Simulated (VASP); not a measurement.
# MnBi2Te4: structure and properties in VASP, part 6 of 8

What structure does MnBi2Te4 take at this level, and what are its properties? The start is a cell from a database of measured crystal structures.

VASP 6.6.1, plane waves and PAW; the level of theory is named at each step.

So far, gap on the k-mesh (eV): step 2 (relaxing cell and atoms (PBEsol + U)) 0.402; step 3 (second relaxation) 0.402; step 6 (density of states (PBEsol + U)) 0.399; step 7 (core-level energies (PBEsol + U)) 0.402.

### Step 8. Volume scan with PBEsol + U, volume scale 0.94

Level of this step: PBEsol, DFT+U (Mn d 5 eV), spin-polarised from a ferromagnetic start; plane waves and PAW (Mn_pv, Bi_d, Te) (VASP).

An equation of state needs energies on both sides of the minimum, all on one mesh and cutoff.

The input, INCAR:

```
SYSTEM = MnBi2Te4
PREC = Accurate
ENCUT = 400
EDIFF = 1E-06
NELM = 100
ISMEAR = 0
SIGMA = 0.05
LREAL = .FALSE.
ALGO = Normal
GGA = PS
NBANDS = 48
ISPIN = 2
MAGMOM = 4.584 0.024 0.024 0.016 0.016 -0.011 -0.011
LDAU = .TRUE.
LDAUTYPE = 2
LDAUL = 2 -1 -1
LDAUU = 5 0 0
LDAUJ = 0 0 0
LDAUPRINT = 1
LASPH = .TRUE.
LMAXMIX = 4
LORBIT = 11
LWAVE = .FALSE.
LCHARG = .FALSE.
KPAR = 4
ISIF = 2
```

The input, POSCAR:

```
MnBi2Te4
1.0
   -4.2352189277      0.0000000000      0.0000000000
    2.1176094638     -3.6678071820      0.0000000000
    2.1176094638      1.2226023940     13.1773566465
Mn Bi Te
1 2 4
Direct
    0.0000000000      0.0000000000      0.0000000000
    0.8481508342      0.4240754171      0.2722262512
    0.1518491658      0.5759245829      0.7277737488
    0.2674947544      0.1337473772      0.4012421316
    0.7325052456      0.8662526228      0.5987578684
    0.5888545561      0.2944272781      0.8832818342
    0.4111454439      0.7055727219      0.1167181658
```

The input, KPOINTS:

```
Automatic mesh
0
Gamma
6 6 6
0 0 0
```

PAW data sets: Mn_pv, Bi_d and Te (PBE family, release 64).

The run is started by

```sh
$ mpirun -np 4 vasp_std
```

The program printed:

```text
[... set-up lines as in an earlier step ...]
 entering main loop
       N       E                     dE             d eps       ncg     rms          rms(c)
DAV:   1     0.594134213174E+03    0.59413E+03   -0.27063E+04  6720   0.114E+03
DAV:   2     0.331862998724E+02   -0.56095E+03   -0.53690E+03  6264   0.339E+02
DAV:   3    -0.281752270932E+02   -0.61362E+02   -0.59324E+02  7576   0.127E+02
DAV:   4    -0.309542970791E+02   -0.27791E+01   -0.27633E+01  7264   0.285E+01
DAV:   5    -0.310772164341E+02   -0.12292E+00   -0.12290E+00  8600   0.601E+00    0.131E+01
DAV:   6    -0.312158231480E+02   -0.13861E+00   -0.82199E+00  6600   0.239E+01    0.132E+01
DAV:   7    -0.317251854430E+02   -0.50936E+00   -0.15343E+00  7032   0.546E+00    0.700E+00
DAV:   8    -0.317020359449E+02    0.23149E-01   -0.17460E-01  7648   0.271E+00    0.344E+00
DAV:   9    -0.317009380214E+02    0.10979E-02   -0.42233E-02  6872   0.103E+00    0.923E-01
DAV:  10    -0.317017825576E+02   -0.84454E-03   -0.59371E-03  7544   0.598E-01    0.300E-01
DAV:  11    -0.317018895528E+02   -0.10700E-03   -0.14801E-03  7072   0.179E-01    0.124E-01
DAV:  12    -0.317018941835E+02   -0.46306E-05   -0.24568E-04  6984   0.687E-02    0.643E-02
DAV:  13    -0.317019126173E+02   -0.18434E-04   -0.87864E-05  6992   0.325E-02    0.267E-02
DAV:  14    -0.317019154886E+02   -0.28713E-05   -0.70715E-06  6880   0.139E-02    0.201E-02
DAV:  15    -0.317019174034E+02   -0.19149E-05   -0.38338E-06  6656   0.688E-03    0.110E-02
DAV:  16    -0.317019196266E+02   -0.22232E-05   -0.20329E-06  5784   0.669E-03    0.390E-03
DAV:  17    -0.317019198785E+02   -0.25191E-06   -0.20721E-07  3840   0.237E-03
   1 F= -.31701920E+02 E0= -.31701920E+02  d E =-.107466E-09  mag=     4.9995
```

Run time: 3 min. Hardware: 4 MPI ranks of Intel Xeon Platinum 8375C at 2.90GHz (Ice Lake), shared host; peak memory 2 GiB.

From OUTCAR (step 8):

```text
   ENCUT  =  400.0 eV  29.40 Ry    5.42 a.u.   6.91  6.91 21.86*2*pi/ulx,y,z

   NELECT =      67.0000    total number of electrons

atom =   1  type =  1  l = 2

 onsite density matrix

spin component  1

  0.9348 -0.0000 -0.0000  0.0055 -0.0000
 -0.0000  0.9402  0.0000  0.0000  0.0055
 -0.0000  0.0000  0.9323 -0.0000  0.0000
  0.0055  0.0000 -0.0000  0.9402 -0.0000
 -0.0000  0.0055  0.0000 -0.0000  0.9348

spin component  2

  0.0381 -0.0000 -0.0000  0.0334 -0.0000
 -0.0000  0.0580  0.0000  0.0000  0.0334
 -0.0000  0.0000  0.0129 -0.0000  0.0000
  0.0334  0.0000 -0.0000  0.0580  0.0000
 -0.0000  0.0334  0.0000  0.0000  0.0381

 occupancies and eigenvectors

  o =  0.0129  v =  0.0000  0.0000  0.0000  0.0000  0.0000 -0.0000 -0.0000 -1.0000  0.0000  0.0000      0.0000  0.0000  0.0000  0.0000  0.0000  0.0000  0.0000  0.0000  0.0000  0.0000
  o =  0.0132  v =  0.0000  0.0000  0.0000  0.0000  0.0000  0.6275  0.3720 -0.0000 -0.4677 -0.4991      0.0000  0.0000  0.0000  0.0000  0.0000  0.0000  0.0000  0.0000  0.0000  0.0000
  o =  0.0132  v =  0.0000  0.0000  0.0000  0.0000  0.0000 -0.4991  0.4677  0.0000  0.3720 -0.6275      0.0000  0.0000  0.0000  0.0000  0.0000  0.0000  0.0000  0.0000  0.0000  0.0000
  o =  0.0829  v =  0.0000  0.0000  0.0000  0.0000  0.0000 -0.5541  0.3004  0.0000 -0.7434  0.2239      0.0000  0.0000  0.0000  0.0000  0.0000  0.0000  0.0000  0.0000  0.0000  0.0000
  o =  0.0829  v =  0.0000  0.0000  0.0000  0.0000  0.0000  0.2239  0.7434  0.0000  0.3004  0.5541      0.0000  0.0000  0.0000  0.0000  0.0000  0.0000  0.0000  0.0000  0.0000  0.0000
  o =  0.9314  v = -0.6594 -0.3329 -0.0000  0.4103  0.5349  0.0000  0.0000  0.0000  0.0000  0.0000      0.0000  0.0000  0.0000  0.0000  0.0000  0.0000  0.0000  0.0000  0.0000  0.0000
  o =  0.9314  v =  0.5349 -0.4103  0.0000 -0.3329  0.6594  0.0000  0.0000  0.0000  0.0000  0.0000      0.0000  0.0000  0.0000  0.0000  0.0000  0.0000  0.0000  0.0000  0.0000  0.0000
  o =  0.9323  v =  0.0000  0.0000 -1.0000 -0.0000 -0.0000  0.0000  0.0000  0.0000  0.0000  0.0000      0.0000  0.0000  0.0000  0.0000  0.0000  0.0000  0.0000  0.0000  0.0000  0.0000
  o =  0.9436  v = -0.4802  0.3543  0.0000 -0.7715  0.2205  0.0000  0.0000  0.0000  0.0000  0.0000      0.0000  0.0000  0.0000  0.0000  0.0000  0.0000  0.0000  0.0000  0.0000  0.0000
  o =  0.9436  v =  0.2205  0.7715 -0.0000  0.3543  0.4802  0.0000  0.0000  0.0000  0.0000  0.0000      0.0000  0.0000  0.0000  0.0000  0.0000  0.0000  0.0000  0.0000  0.0000  0.0000

 E-fermi :   7.4058

 spin component 1
 k-point     1 :       0.0000    0.0000    0.0000
  band No.  band energies     occupation
    ...
     32       6.1309      1.00000
     33       6.1309      1.00000
     34       6.2733      1.00000
     35       6.2733      1.00000
     36       7.1900      1.00000
     37       7.6299      0.00000
     38       8.3246      0.00000
     39       8.3246      0.00000
     40       8.3898      0.00000
     41       8.5424      0.00000
    ...

 k-point     2 :       0.1667   -0.0000    0.0000
  band No.  band energies     occupation
    ...
     32       5.8214      1.00000
     33       5.9073      1.00000
     34       6.3054      1.00000
     35       6.3319      1.00000
     36       6.7050      1.00000
     37       7.8485      0.00000
     38       8.6073      0.00000
     39       8.8104      0.00000
     40       9.0385      0.00000
     41       9.1392      0.00000
    ...

  Total        4.7908315      4.7908315      4.9570088      0.0000000     -0.0000000     -0.0000000
  in kB       37.4982339     37.4982339     38.7989178      0.0000000     -0.0000000     -0.0000000
  external PRESSURE =      37.9317952 kB  Pullay stress =       0.0000000 kB

 POSITION                                       TOTAL-FORCE (eV/Angst)
 -----------------------------------------------------------------------------------
      0.00000      0.00000      0.00000        -0.000000     -0.000000      0.000000
     -2.11761     -1.22260      3.58722         0.000000      0.000000     -0.216168
      2.11761     -1.22260      9.59013        -0.000000     -0.000000      0.216168
     -0.00000     -0.00000      5.28731        -0.000000     -0.000000      0.456288
     -0.00000     -2.44520      7.89005         0.000000      0.000000     -0.456288
      0.00000     -0.00000     11.63932        -0.000000     -0.000000      0.042568
     -0.00000     -2.44520      1.53804         0.000000      0.000000     -0.042568
 -----------------------------------------------------------------------------------
    total drift:                               -0.000000      0.000000     -0.000000

  FREE ENERGIE OF THE ION-ELECTRON SYSTEM (eV)
  ---------------------------------------------------
  free  energy   TOTEN  =       -31.7019198785 eV

  energy  without entropy=      -31.7019198784  energy(sigma->0) =      -31.70191988

 magnetization (x)
# of ion       s       p       d       tot
------------------------------------------
    1        0.047   0.037   4.467   4.551
    2        0.002   0.024   0.001   0.027
    3        0.002   0.024   0.001   0.027
    4        0.002   0.017   0.001   0.019
    5        0.002   0.017   0.001   0.019
    6        0.009  -0.019   0.005  -0.006
    7        0.009  -0.019   0.005  -0.006
--------------------------------------------------
tot          0.071   0.079   4.481   4.631

[... 3 parts as in an earlier step ...]

[... 18 further parts left out ...]
```

The scan keeps the cell's shape and the fractional positions fixed.

Numbers from this step:

```
free energy (TOTEN)                             : -31.70 eV
Fermi energy                                    : 7.406 eV
pressure                                        : 3.793 GPa
conduction bottom at k                          : 0, 0.5, 0.1667
least direct gap on the k-mesh, within one spin : 0.4399 eV
gap on the k-mesh                               : 0.3862 eV
```

Spin moment in the PAW sphere by atom:

| atom | spin moment in the PAW sphere (μB) |
| --- | --- |
| Mn1 | 4.55 |
| Bi2 | 0.03 |
| Bi3 | 0.03 |
| Te4 | 0.02 |
| Te5 | 0.02 |
| Te6 | -0.01 |
| Te7 | -0.01 |

Force by atom:

| atom | x (eV/Å) | y (eV/Å) | z (eV/Å) | size |
| --- | --- | --- | --- | --- |
| Mn1 | 0.000 | 0.000 | 0.000 | 0.000 |
| Bi2 | 0.000 | 0.000 | -0.216 | 0.216 |
| Bi3 | 0.000 | 0.000 | 0.216 | 0.216 |
| Te4 | 0.000 | 0.000 | 0.456 | 0.456 |
| Te5 | 0.000 | 0.000 | -0.456 | 0.456 |
| Te6 | 0.000 | 0.000 | 0.043 | 0.043 |
| Te7 | 0.000 | 0.000 | -0.043 | 0.043 |

The pressure here is 3.79 GPa.

### Step 9. Volume scan with PBEsol + U, volume scale 0.96

INCAR is that of step 8.

Changes to POSCAR since step 8:

```diff
@@ -2,5 +2,5 @@
 1.0
-   -4.2352189277      0.0000000000      0.0000000000
-    2.1176094638     -3.6678071820      0.0000000000
-    2.1176094638      1.2226023940     13.1773566465
+   -4.2650453958      0.0000000000      0.0000000000
+    2.1325226979     -3.6936376611      0.0000000000
+    2.1325226979      1.2312125537     13.2701579902
 Mn Bi Te
```

KPOINTS is that of step 8.

The run is started by

```sh
$ mpirun -np 4 vasp_std
```

The program printed:

```text
[... set-up lines as in an earlier step ...]
 entering main loop
       N       E                     dE             d eps       ncg     rms          rms(c)
DAV:   1     0.595091287297E+03    0.59509E+03   -0.26971E+04  6704   0.113E+03
DAV:   2     0.331648306708E+02   -0.56193E+03   -0.53841E+03  6288   0.337E+02
DAV:   3    -0.282892354725E+02   -0.61454E+02   -0.59375E+02  7648   0.127E+02
DAV:   4    -0.310475976517E+02   -0.27584E+01   -0.27436E+01  7232   0.283E+01
DAV:   5    -0.311729124924E+02   -0.12531E+00   -0.12530E+00  8704   0.603E+00    0.126E+01
DAV:   6    -0.312943983482E+02   -0.12149E+00   -0.82820E+00  6632   0.239E+01    0.129E+01
DAV:   7    -0.318124622321E+02   -0.51806E+00   -0.15676E+00  7064   0.533E+00    0.690E+00
DAV:   8    -0.317890586803E+02    0.23404E-01   -0.16793E-01  7616   0.260E+00    0.349E+00
DAV:   9    -0.317884868002E+02    0.57188E-03   -0.41472E-02  6832   0.100E+00    0.947E-01
DAV:  10    -0.317891240040E+02   -0.63720E-03   -0.58686E-03  7536   0.570E-01    0.312E-01
DAV:  11    -0.317892745365E+02   -0.15053E-03   -0.13005E-03  7088   0.172E-01    0.129E-01
DAV:  12    -0.317892843271E+02   -0.97907E-05   -0.23493E-04  6992   0.695E-02    0.681E-02
DAV:  13    -0.317893042087E+02   -0.19882E-04   -0.99301E-05  7016   0.346E-02    0.261E-02
DAV:  14    -0.317893071816E+02   -0.29729E-05   -0.69328E-06  6896   0.140E-02    0.200E-02
DAV:  15    -0.317893092016E+02   -0.20201E-05   -0.38231E-06  6656   0.685E-03    0.108E-02
DAV:  16    -0.317893119892E+02   -0.27876E-05   -0.18493E-06  5784   0.647E-03    0.426E-03
DAV:  17    -0.317893122672E+02   -0.27796E-06   -0.24505E-07  3872   0.245E-03
   1 F= -.31789312E+02 E0= -.31789312E+02  d E =-.104972E-10  mag=     4.9995
```

Wall time 3 min (4 MPI ranks); peak memory 2 GiB; 12 min of CPU time.

From OUTCAR (step 9):

```text
   ENCUT  =  400.0 eV  29.40 Ry    5.42 a.u.   6.96  6.96 22.01*2*pi/ulx,y,z

   NELECT =      67.0000    total number of electrons

atom =   1  type =  1  l = 2

 onsite density matrix

spin component  1

  0.9354  0.0000 -0.0000  0.0052  0.0000
  0.0000  0.9405  0.0000  0.0000  0.0052
 -0.0000  0.0000  0.9330  0.0000  0.0000
  0.0052  0.0000  0.0000  0.9405  0.0000
  0.0000  0.0052  0.0000  0.0000  0.9354

spin component  2

  0.0364  0.0000  0.0000  0.0319 -0.0000
  0.0000  0.0553  0.0000  0.0000  0.0319
  0.0000  0.0000  0.0122  0.0000  0.0000
  0.0319  0.0000  0.0000  0.0553  0.0000
 -0.0000  0.0319  0.0000  0.0000  0.0364

 occupancies and eigenvectors

  o =  0.0122  v =  0.0000  0.0000  0.0000  0.0000  0.0000 -0.0000 -0.0000 -1.0000  0.0000  0.0000      0.0000  0.0000  0.0000  0.0000  0.0000  0.0000  0.0000  0.0000  0.0000  0.0000
  o =  0.0125  v =  0.0000  0.0000  0.0000  0.0000  0.0000 -0.8012  0.0002 -0.0000  0.5984 -0.0002      0.0000  0.0000  0.0000  0.0000  0.0000  0.0000  0.0000  0.0000  0.0000  0.0000
  o =  0.0125  v =  0.0000  0.0000  0.0000  0.0000  0.0000 -0.0002 -0.5984  0.0000  0.0002  0.8012      0.0000  0.0000  0.0000  0.0000  0.0000  0.0000  0.0000  0.0000  0.0000  0.0000
  o =  0.0791  v =  0.0000  0.0000  0.0000  0.0000  0.0000  0.5984 -0.0000  0.0000  0.8012 -0.0000      0.0000  0.0000  0.0000  0.0000  0.0000  0.0000  0.0000  0.0000  0.0000  0.0000
  o =  0.0791  v =  0.0000  0.0000  0.0000  0.0000  0.0000  0.0000  0.8012  0.0000  0.0000  0.5984      0.0000  0.0000  0.0000  0.0000  0.0000  0.0000  0.0000  0.0000  0.0000  0.0000
  o =  0.9322  v = -0.8479 -0.0000 -0.0000  0.5302  0.0000  0.0000  0.0000  0.0000  0.0000  0.0000      0.0000  0.0000  0.0000  0.0000  0.0000  0.0000  0.0000  0.0000  0.0000  0.0000
  o =  0.9322  v =  0.0000 -0.5302 -0.0000 -0.0000  0.8479  0.0000  0.0000  0.0000  0.0000  0.0000      0.0000  0.0000  0.0000  0.0000  0.0000  0.0000  0.0000  0.0000  0.0000  0.0000
  o =  0.9330  v = -0.0000 -0.0000  1.0000  0.0000  0.0000  0.0000  0.0000  0.0000  0.0000  0.0000      0.0000  0.0000  0.0000  0.0000  0.0000  0.0000  0.0000  0.0000  0.0000  0.0000
  o =  0.9438  v = -0.5302  0.0000  0.0000 -0.8479  0.0000  0.0000  0.0000  0.0000  0.0000  0.0000      0.0000  0.0000  0.0000  0.0000  0.0000  0.0000  0.0000  0.0000  0.0000  0.0000
  o =  0.9438  v = -0.0000 -0.8479 -0.0000 -0.0000 -0.5302  0.0000  0.0000  0.0000  0.0000  0.0000      0.0000  0.0000  0.0000  0.0000  0.0000  0.0000  0.0000  0.0000  0.0000  0.0000

 E-fermi :   7.1174

 spin component 1
 k-point     1 :       0.0000    0.0000    0.0000
  band No.  band energies     occupation
    ...
     32       5.8854      1.00000
     33       5.8854      1.00000
     34       6.0148      1.00000
     35       6.0148      1.00000
     36       6.8883      1.00000
     37       7.3239      0.00000
     38       8.0444      0.00000
     39       8.0444      0.00000
     40       8.1193      0.00000
     41       8.2606      0.00000
    ...

 k-point     2 :       0.1667    0.0000    0.0000
  band No.  band energies     occupation
    ...
     32       5.5665      1.00000
     33       5.6640      1.00000
     34       6.0364      1.00000
     35       6.0763      1.00000
     36       6.4171      1.00000
     37       7.5596      0.00000
     38       8.3176      0.00000
     39       8.5062      0.00000
     40       8.7386      0.00000
     41       8.8335      0.00000
    ...

  Total        3.0648449      3.0648449      3.1618851      0.0000000      0.0000000      0.0000000
  in kB       23.4890279     23.4890279     24.2327456      0.0000000      0.0000000      0.0000000
  external PRESSURE =      23.7369338 kB  Pullay stress =       0.0000000 kB

 POSITION                                       TOTAL-FORCE (eV/Angst)
 -----------------------------------------------------------------------------------
      0.00000      0.00000      0.00000         0.000000      0.000000      0.000000
     -2.13252     -1.23121      3.61249        -0.000000     -0.000000     -0.140948
      2.13252     -1.23121      9.65767         0.000000      0.000000      0.140948
      0.00000     -0.00000      5.32455        -0.000000      0.000000      0.294554
     -0.00000     -2.46243      7.94561         0.000000     -0.000000     -0.294554
      0.00000     -0.00000     11.72129         0.000000      0.000000      0.026267
     -0.00000     -2.46243      1.54887         0.000000     -0.000000     -0.026267
 -----------------------------------------------------------------------------------
    total drift:                               -0.000000      0.000000     -0.000000

  FREE ENERGIE OF THE ION-ELECTRON SYSTEM (eV)
  ---------------------------------------------------
  free  energy   TOTEN  =       -31.7893122672 eV

  energy  without entropy=      -31.7893122672  energy(sigma->0) =      -31.78931227

 magnetization (x)
# of ion       s       p       d       tot
------------------------------------------
    1        0.047   0.036   4.479   4.562
    2        0.001   0.023   0.001   0.026
    3        0.001   0.023   0.001   0.026
    4        0.002   0.016   0.001   0.018
    5        0.002   0.016   0.001   0.018
    6        0.008  -0.021   0.004  -0.008
    7        0.008  -0.021   0.004  -0.008
--------------------------------------------------
tot          0.070   0.073   4.492   4.635

[... 3 parts as in an earlier step ...]

[... 18 further parts left out ...]
```

Numbers from this step:

```yaml
free_energy_toten: -31.79 eV
fermi_energy: 7.117 eV
pressure: 2.374 GPa
conduction_bottom_at_k: 0, 0, 0
least_direct_gap_on_the_k_mesh_within_one_spin: 0.4356 eV
gap_on_the_k_mesh: 0.4098 eV
```

Force by atom:

| atom | x (eV/Å) | y (eV/Å) | z (eV/Å) | size |
| --- | --- | --- | --- | --- |
| Mn1 | 0.000 | 0.000 | 0.000 | 0.000 |
| Bi2 | 0.000 | 0.000 | -0.141 | 0.141 |
| Bi3 | 0.000 | 0.000 | 0.141 | 0.141 |
| Te4 | 0.000 | 0.000 | 0.295 | 0.295 |
| Te5 | 0.000 | 0.000 | -0.295 | 0.295 |
| Te6 | 0.000 | 0.000 | 0.026 | 0.026 |
| Te7 | 0.000 | 0.000 | -0.026 | 0.026 |

The pressure falls from 3.79 to 2.37 GPa.

The run ends at a pressure of 2.37 GPa, with forces up to 0.29 eV/Å.

### Step 10. Volume scan with PBEsol + U, volume scale 0.98

INCAR is that of step 9.

Changes to POSCAR since step 9:

```diff
@@ -2,5 +2,5 @@
 1.0
-   -4.2650453958      0.0000000000      0.0000000000
-    2.1325226979     -3.6936376611      0.0000000000
-    2.1325226979      1.2312125537     13.2701579902
+   -4.2944604315      0.0000000000      0.0000000000
+    2.1472302157     -3.7191118292      0.0000000000
+    2.1472302157      1.2397039431     13.3616792133
 Mn Bi Te
```

KPOINTS is that of step 9.

The run is started by

```sh
$ mpirun -np 4 vasp_std
```

The program printed:

```text
[... set-up lines as in an earlier step ...]
 entering main loop
       N       E                     dE             d eps       ncg     rms          rms(c)
DAV:   1     0.590704316933E+03    0.59070E+03   -0.26945E+04  6712   0.112E+03
DAV:   2     0.327029635940E+02   -0.55800E+03   -0.53408E+03  6304   0.333E+02
DAV:   3    -0.283928896929E+02   -0.61096E+02   -0.59152E+02  7624   0.126E+02
DAV:   4    -0.311125716591E+02   -0.27197E+01   -0.27075E+01  7208   0.280E+01
[...]
DAV:  15    -0.318400915134E+02   -0.24938E-05   -0.38007E-06  6704   0.690E-03    0.104E-02
DAV:  16    -0.318400945673E+02   -0.30538E-05   -0.17419E-06  5712   0.615E-03    0.466E-03
DAV:  17    -0.318400948820E+02   -0.31479E-06   -0.29013E-07  3984   0.250E-03
   1 F= -.31840095E+02 E0= -.31840095E+02  d E =-.166557E-10  mag=     4.9996
```

Wall time 2.3 min (4 MPI ranks); peak memory 2 GiB.

Parts of OUTCAR (step 10):

```text
  Total        1.4553248      1.4553248      1.4914196      0.0000000      0.0000000     -0.0000000
  in kB       10.9260110     10.9260110     11.1969962      0.0000000      0.0000000     -0.0000000
  external PRESSURE =      11.0163394 kB  Pullay stress =       0.0000000 kB

 POSITION                                       TOTAL-FORCE (eV/Angst)
 -----------------------------------------------------------------------------------
      0.00000      0.00000      0.00000        -0.000000     -0.000000      0.000000
     -2.14723     -1.23970      3.63740         0.000000     -0.000000     -0.071107
      2.14723     -1.23970      9.72428        -0.000000      0.000000      0.071107
     -0.00000      0.00000      5.36127        -0.000000      0.000000      0.142244
     -0.00000     -2.47941      8.00041         0.000000     -0.000000     -0.142244
      0.00000     -0.00000     11.80213        -0.000000      0.000000      0.012715
     -0.00000     -2.47941      1.55955         0.000000     -0.000000     -0.012715
 -----------------------------------------------------------------------------------
    total drift:                               -0.000000      0.000000     -0.000000

  FREE ENERGIE OF THE ION-ELECTRON SYSTEM (eV)
  ---------------------------------------------------
  free  energy   TOTEN  =       -31.8400948820 eV

  energy  without entropy=      -31.8400948820  energy(sigma->0) =      -31.84009488

 magnetization (x)
# of ion       s       p       d       tot
------------------------------------------
    1        0.048   0.035   4.490   4.573
    2        0.001   0.022   0.001   0.025
    3        0.001   0.022   0.001   0.025
    4        0.001   0.015   0.001   0.017
    5        0.001   0.015   0.001   0.017
    6        0.008  -0.022   0.004  -0.010
    7        0.008  -0.022   0.004  -0.010
--------------------------------------------------
tot          0.069   0.067   4.502   4.638

[... 1 part as in an earlier step ...]

[... 2 further parts left out ...]
[key lines of the parts left out:]
E-fermi :   6.8345
```

The pressure falls from 2.37 to 1.10 GPa.

The run ends at a pressure of 1.10 GPa, with forces up to 0.14 eV/Å.

(Part 6 of 8 ends here.)

[Lines on the potential files, build, host, timing and source positions are cut from VASP's logs without a mark.]

[Logs are printed without paths, hosts, clocks, repeated set-up lines and the standing remarks that a program may print on its own settings, such as how far it seeks lower states.]

[Hosts, paths, dates, database ids (printed as entryN), source tags and the programs' standing remarks are cut or masked in the printed files.]

[A measured line is paired with the nearest computed mode of its activity, which favours agreement.]

[In band tables of VASP the shares of atoms and orbitals are scaled to a sum of 1 inside the atoms' spheres.]
